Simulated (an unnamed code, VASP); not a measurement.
# Cross-check of SrB6 between VASP and the unnamed code

Wanted: the spread between two codes on one cell, functional and k mesh. The cell is taken from a series of runs on this material, whose earlier steps may have relaxed, scaled, displaced or heated it; both programs get it as it stands.

Calculated with the unnamed code; plane waves, with VASP 6.6.1 beside it; LDA.

**1. Starting point**

It takes space group Pm-3m (No. 221, cubic). The conventional cell has a = 4.190 Å, b = 4.190 Å, c = 4.190 Å, α = 90.00°, β = 90.00°, γ = 90.00°. Nearest to Sr lie 24 B at 3.08 Å. B has 6 B at 1.71 to 2.48 Å and 4 Sr at 3.08 Å nearest. Farther neighbours are not listed.

Coordinates:

```cif
data_structure
_symmetry_space_group_name_H-M 'Pm-3m'
_symmetry_Int_Tables_number 221
_cell_length_a 4.1900
_cell_length_b 4.1900
_cell_length_c 4.1900
_cell_angle_alpha 90.000
_cell_angle_beta 90.000
_cell_angle_gamma 90.000
_cell_volume 73.56
loop_
_atom_site_label
_atom_site_type_symbol
_atom_site_symmetry_multiplicity
_atom_site_Wyckoff_symbol
_atom_site_fract_x
_atom_site_fract_y
_atom_site_fract_z
_atom_site_occupancy
Sr1 Sr 1 a 0.00000 0.00000 0.00000 1
B1 B 6 f 0.50000 0.50000 0.20367 1
```

**2. VASP: relaxation of cell and atoms, LDA**

The relaxed volume is the usual yardstick between codes: in a stiff, nearly cubic crystal its relative difference is about their pressure difference at one cell divided by the bulk modulus.

Lines of VASP's logs that name or quote its potential files are left out.

The input, INCAR:

```
PREC     = Accurate       # precision mode
ENCUT    = 600            # plane-wave cutoff, eV
EDIFF    = 1E-7           # SCF threshold, eV
ISMEAR   = -1             # smearing method
SIGMA    = 0.02           # smearing width, eV
LREAL    = F              # projectors in reciprocal space
LASPH    = T              # aspherical terms in the spheres
NELM     = 100            # most SCF steps
ALGO     = Normal         # electronic algorithm
ISIF     = 3              # what is computed and relaxed
LWAVE    = F              # write WAVECAR
LCHARG   = F              # write CHGCAR
IBRION   = 2              # ionic algorithm
NSW      = 80             # ionic steps
EDIFFG   = -0.01          # ionic threshold
```

The input, POSCAR:

```
SrB6
1.0
    4.1900000000      0.0000000000      0.0000000000
    0.0000000000      4.1900000000      0.0000000000
    0.0000000000      0.0000000000      4.1900000000
Sr B
1 6
Direct
    0.0000000000      0.0000000000      0.0000000000
    0.5000000000      0.5000000000      0.2036678860
    0.5000000000      0.5000000000      0.7963321140
    0.2036678860      0.5000000000      0.5000000000
    0.7963321140      0.5000000000      0.5000000000
    0.5000000000      0.2036678860      0.5000000000
    0.5000000000      0.7963321140      0.5000000000
```

The input, KPOINTS:

```
Automatic mesh
0
Gamma
  6 6 6
```

The projector-augmented-wave data sets are Sr_sv and B (LDA family, release 64).

The run is started by

```
$ mpirun -np 1 vasp_std > vasp.out
```

Numbers of over 12 decimals in the logs are rounded to 6 here.

Output:

```text
[banner, memory and clock lines left out]
POSCAR found type information on POSCAR SrB
 POSCAR found :  2 types and       7 ions
 LDA part: xc-table for (Slater(with rela. corr.)+CA(PZ))
 , standard interpolation
 POSCAR, INCAR and KPOINTS ok, starting setup
 FFT: planning ... GRIDC
 FFT: planning ... GRID_SOFT
 FFT: planning ... GRID
 WAVECAR not read
 entering main loop
N       E                     dE             d eps       ncg     rms          rms(c)
DAV:   1     0.111274530369E+03    0.11127E+03   -0.15195E+04   720   0.163E+03
DAV:   2    -0.495233554736E+02   -0.16080E+03   -0.15661E+03  1010   0.288E+02
DAV:   3    -0.550231094049E+02   -0.54998E+01   -0.54866E+01  1088   0.512E+01
DAV:   4    -0.551436550916E+02   -0.12055E+00   -0.12039E+00  1016   0.560E+00
DAV:   5    -0.551451703548E+02   -0.15153E-02   -0.15147E-02  1042   0.579E-01    0.133E+01
DAV:   6    -0.506961649542E+02    0.44490E+01   -0.77105E+00   876   0.151E+01    0.105E+01
DAV:   7    -0.498893828160E+02    0.80678E+00   -0.52452E+00   956   0.120E+01    0.693E+00
DAV:   8    -0.499359239972E+02   -0.46541E-01   -0.10362E+00   922   0.588E+00    0.974E-01
DAV:   9    -0.498847040468E+02    0.51220E-01   -0.38210E-01   926   0.302E+00    0.510E-01
DAV:  10    -0.498846619243E+02    0.42122E-04   -0.20431E-02   994   0.795E-01    0.386E-01
DAV:  11    -0.498843545813E+02    0.30734E-03   -0.12325E-03   982   0.201E-01    0.104E-01
DAV:  12    -0.498842890649E+02    0.65516E-04   -0.46323E-04   944   0.117E-01    0.404E-02
DAV:  13    -0.498842871917E+02    0.18731E-05   -0.50368E-05   856   0.437E-02    0.573E-03
DAV:  14    -0.498842872505E+02   -0.58797E-07   -0.20446E-06  1084   0.781E-03    0.240E-03
DAV:  15    -0.498842872393E+02    0.11200E-07   -0.14716E-07   658   0.229E-03
   1 F= -.49884287E+02 E0= -.49884081E+02  d E =-.498843E+02
[...]
2 F= -.49920655E+02 E0= -.49920480E+02  d E =-.363681E-01
[...]
3 F= -.49931435E+02 E0= -.49931252E+02  d E =-.471477E-01
[...]
4 F= -.49927798E+02 E0= -.49927626E+02  d E =0.363667E-02
       N       E                     dE             d eps       ncg     rms          rms(c)
DAV:   1    -0.499349527150E+02   -0.71545E-02   -0.28374E-01   754   0.336E+00    0.329E-01
DAV:   2    -0.499334142780E+02    0.15384E-02   -0.86213E-03   890   0.662E-01    0.114E-01
DAV:   3    -0.499329979335E+02    0.41634E-03   -0.21462E-03   826   0.268E-01    0.410E-02
DAV:   4    -0.499330046783E+02   -0.67448E-05   -0.15799E-04   850   0.818E-02    0.356E-02
DAV:   5    -0.499330073116E+02   -0.26333E-05   -0.24035E-05  1268   0.251E-02    0.178E-02
DAV:   6    -0.499330076092E+02   -0.29758E-06   -0.48213E-06   906   0.155E-02    0.537E-03
DAV:   7    -0.499330074540E+02    0.15519E-06   -0.13756E-06   942   0.891E-03    0.138E-03
DAV:   8    -0.499330074572E+02   -0.32110E-08   -0.75091E-08   458   0.192E-03
   5 F= -.49933007E+02 E0= -.49932829E+02  d E =-.157252E-02
[... lines that VASP prints between these steps are left out, but for these:]
 reached required accuracy - stopping structural energy minimisation
```

Parts of OUTCAR (step 2):

```text
 ion  position               nearest neighbor table
   1  0.000  0.000  0.000-   2 3.08   3 3.08   4 3.08   5 3.08   6 3.08   7 3.08   4 3.08   5 3.08
                             6 3.08   7 3.08   2 3.08   3 3.08   4 3.08   5 3.08   4 3.08   5 3.08
   2  0.500  0.500  0.204-   3 1.71   4 1.76   5 1.76   6 1.76   7 1.76   1 3.08   1 3.08   1 3.08
                             1 3.08
   3  0.500  0.500  0.796-   2 1.71   4 1.76   5 1.76   6 1.76   7 1.76   1 3.08   1 3.08   1 3.08
                             1 3.08
   4  0.204  0.500  0.500-   5 1.71   3 1.76   2 1.76   6 1.76   7 1.76   1 3.08   1 3.08   1 3.08
                             1 3.08
   5  0.796  0.500  0.500-   4 1.71   3 1.76   2 1.76   6 1.76   7 1.76   1 3.08   1 3.08   1 3.08
                             1 3.08
   6  0.500  0.204  0.500-   7 1.71   3 1.76   4 1.76   5 1.76   2 1.76   1 3.08   1 3.08   1 3.08
                             1 3.08
   7  0.500  0.796  0.500-   6 1.71   3 1.76   4 1.76   5 1.76   2 1.76   1 3.08   1 3.08   1 3.08
                             1 3.08

----------------------------------------------------------------------------------------

  volume of cell :      73.5601

  direct lattice vectors                    reciprocal lattice vectors
     4.190000000  0.000000000  0.000000000     0.238663484  0.000000000  0.000000000
     0.000000000  4.190000000  0.000000000     0.000000000  0.238663484  0.000000000
     0.000000000  0.000000000  4.190000000     0.000000000  0.000000000  0.238663484

 Following reciprocal coordinates:
            Coordinates               Weight
  0.000000  0.000000  0.000000      1.000000
  0.166667  0.000000  0.000000      6.000000
[...]
6      -3.6006      2.00000
      7      -3.6006      2.00000
      8      -0.9132      2.00000
      9      -0.6612      2.00000
     10      -0.1838      2.00000
     11       1.8625      2.00000
     12       1.8625      2.00000
     13       3.2367      2.00000
     14       3.2367      2.00000
     15       8.0785      0.00000
     16       8.0785      0.00000
     17       9.9192      0.00000
     18      10.1276      0.00000

 k-point    11 :       0.1667    0.1667    0.1667
  band No.  band energies     occupation
      1     -29.7277      2.00000
      2     -12.0138      2.00000
      3     -11.9433      2.00000
      4     -11.9433      2.00000
      5      -9.2836      2.00000
      6      -3.2407      2.00000
      7      -2.5673      2.00000
      8      -2.5673      2.00000
      9      -0.0522      2.00000
     10       0.9256      2.00000
     11       0.9256      2.00000
     12       2.7662      2.00000
     13       2.7662      2.00000
     14       3.5228      2.00000
     15       7.5870      0.00000
     16       7.5870      0.00000
     17       8.0808      0.00000
     18       9.8956      0.00000

 k-point    12 :       0.3333    0.1667    0.1667
  band No.  band energies     occupation
      1     -29.7228      2.00000
      2     -12.1329      2.00000
      3     -11.9419      2.00000
      4     -11.9198      2.00000
      5      -9.1138      2.00000
      6      -3.8756      2.00000
      7      -2.5667      2.00000
      8      -2.5124      2.00000
      9       0.1909      2.00000
     10       1.1340      2.00000
     11       1.8585      2.00000
     12       1.9875      2.00000
     13       2.4629      2.00000
     14       3.2442      2.00000
     15       6.5556      0.00000
     16       8.7677      0.00000
     17       8.8238      0.00000
     18      10.0243      0.00000

 k-point    13 :       0.5000    0.1667    0.1667
  band No.  band energies     occupation
      1     -29.7203      2.00000
      2     -12.2029      2.00000
      3     -11.9258      2.00000
      4     -11.9079      2.00000
      5      -9.0266      2.00000
      6      -4.2187      2.00000
      7      -2.4832      2.00000
      8      -2.3815      2.00000
      9       0.2454      2.00000
     10       1.2566      2.00000
     11       1.4366      2.00000
     12       1.6767      2.00000
     13       3.1856      2.00000
     14       3.2197      2.00000
     15       6.1023      0.00000
     16       8.6842      0.00000
     17       9.6665      0.00000
     18       9.7608      0.00000

------------------------ aborting loop because EDIFF is reached ----------------------------------------

  FORCE on cell =-STRESS in cart. coord.  units (eV):
  Direction    XX          YY          ZZ          XY          YZ          ZX
  --------------------------------------------------------------------------------------
  augment     4.35447     4.35447     4.35447     0.00000     0.00000    -0.00000
  -------------------------------------------------------------------------------------
  Total        0.0047170      0.0047170      0.0047170     -0.0000000     -0.0000000      0.0000000
  in kB        0.1066607      0.1066607      0.1066607     -0.0000000     -0.0000000      0.0000000
  external PRESSURE =       0.1066607 kB  Pullay stress =       0.0000000 kB

 VOLUME and BASIS-vectors are now :
 -----------------------------------------------------------------------------
  energy-cutoff  :      600.00
  volume of cell :       70.85
      direct lattice vectors                 reciprocal lattice vectors
     4.137987014 -0.000000000 -0.000000000     0.241663397  0.000000000 -0.000000000
    -0.000000000  4.137987014 -0.000000000     0.000000000  0.241663397  0.000000000
     0.000000000 -0.000000000  4.137987014     0.000000000  0.000000000  0.241663397

 POSITION                                       TOTAL-FORCE (eV/Angst)
 -----------------------------------------------------------------------------------
      4.13799     -0.00000     -0.00000        -0.000000      0.000000     -0.000000
      2.06899      2.06899      0.83925        -0.000000      0.000000     -0.000616
      2.06899      2.06899      3.29874        -0.000000      0.000000      0.000616
      0.83925      2.06899      2.06899        -0.000616      0.000000      0.000000
      3.29874      2.06899      2.06899         0.000616      0.000000     -0.000000
      2.06899      0.83925      2.06899        -0.000000     -0.000616      0.000000
      2.06899      3.29874      2.06899        -0.000000      0.000616     -0.000000
 -----------------------------------------------------------------------------------
    total drift:                                0.000000      0.000000     -0.000000

  FREE ENERGIE OF THE ION-ELECTRON SYSTEM (eV)
  ---------------------------------------------------
  free  energy   TOTEN  =       -49.9330074572 eV

  energy  without entropy=      -49.9326497437  energy(sigma->0) =      -49.93282860

 reached required accuracy - stopping structural energy minimisation

[... 7 further parts left out ...]
```

(Continued in part 2 of 2.)

[Lines on the potential files, build, host, timing and source positions are cut from VASP's logs without a mark.]

[Logs are printed without paths, hosts, clocks, repeated set-up lines and the standing remarks that a program may print on its own settings, such as how far it seeks lower states.]

[Hosts, paths, dates, database ids (printed as entryN), source tags and the programs' standing remarks are cut or masked in the printed files.]

[VASP runs that did not converge can be left out without a line of their own.]
